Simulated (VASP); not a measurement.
## LaB2Rh3: relaxation of cell and atoms with BLYP+D3(BJ)

LaB2Rh3:

```xyz
6
Lattice="5.4830 0.0000 0.0000 -2.7415 4.7484 0.0000 0.0000 0.0000 3.1410" Properties=species:S:1:pos:R:3 pbc="T T T"
La    0.0000    0.0000    0.0000
B     0.0000    3.1656    0.0000
B     2.7415    1.5828    0.0000
Rh    2.7415    0.0000    1.5705
Rh    1.3707    2.3742    1.5705
Rh   -1.3707    2.3742    1.5705
```

```yaml
Program: VASP 6.6.1
Task: relaxation of cell and atoms
Functional: BLYP
Dispersion: D3(BJ)
Potentials_or_basis: VASP PAW PBE potentials, release 64 (La, B, Rh_pv)
Cutoff: 600 eV
k_mesh: 5 × 5 × 8
Occupations: fermi-dirac, width 0.1 eV
Spin: no spin polarisation
Dipole_correction: no
Further_INCAR_settings: ALGO = Normal; EDIFF = 1e-06; IBRION = 2; EDIFFG = -0.05; NSW = 80; ISIF = 3
```

- Relaxed volume: 13.55 Å³/atom
- Relaxed cell: a = 5.472 Å, b = 5.472 Å, c = 3.135 Å, α = 90.00°, β = 90.00°, γ = 120.00°
- Space group after relaxing (to 0.1 Å): P6/mmm (No. 191)
- Energy gained by relaxing: 0.3 meV/atom
- Ionic steps: 3
- Pressure after relaxing: 0.0 GPa
- Band gap on the k mesh: zero (bands 31 and 32 overlap by 1.07 eV)
- Dispersion energy per atom: -1.139 eV

Stress tensor (GPa, compression positive):
```
 0.06  0.00  0.00
 0.00  0.06  0.00
 0.00  0.00 -0.10
```

Step by step:
```tsv
step	energy change (eV)	largest force (eV/Å)	pressure (GPa)	volume (Å³)
1	0.0000	0.0000	-1.22	81.78
2	0.0025	0.0000	1.91	80.56
3	-0.0019	0.0000	0.01	81.29
```

Final structure:
```
CELL_PARAMETERS angstrom
5.47237 0.00000 0.00000
-2.73618 4.73921 0.00000
0.00000 0.00000 3.13452
ATOMIC_POSITIONS crystal
La 0.00000 0.00000 0.00000
B 0.33333 0.66667 0.00000
B 0.66667 0.33333 0.00000
Rh 0.50000 0.00000 0.50000
Rh 0.50000 0.50000 0.50000
Rh 0.00000 0.50000 0.50000
```

Levels at points of the mesh, in eV from the Fermi level:
```csv
k point,band 27,band 28,band 29,band 30,band 31,band 32,band 33,band 34,band 35,band 36
"(0.00, 0.00, 0.00)",-1.22,-1.22,-1.02,0.06,0.06,0.46,0.63,1.13,1.88,1.88
"(0.00, 0.00, 0.50)",-1.88,-1.53,-1.53,-0.99,-0.99,-0.48,-0.29,-0.29,0.49,2.38
```

It took 12 min on 1 thread of Oxide Virtual Turin-like Processor, with other jobs on the host, peak memory 0.29 GiB.

Caveat: the dispersion term is far too large for a dense solid, which distorts pressure and volume; the PAW data sets were made with another functional, which shifts forces and pressure a little; spin-orbit coupling is left out, which moves the levels of the heavy elements.
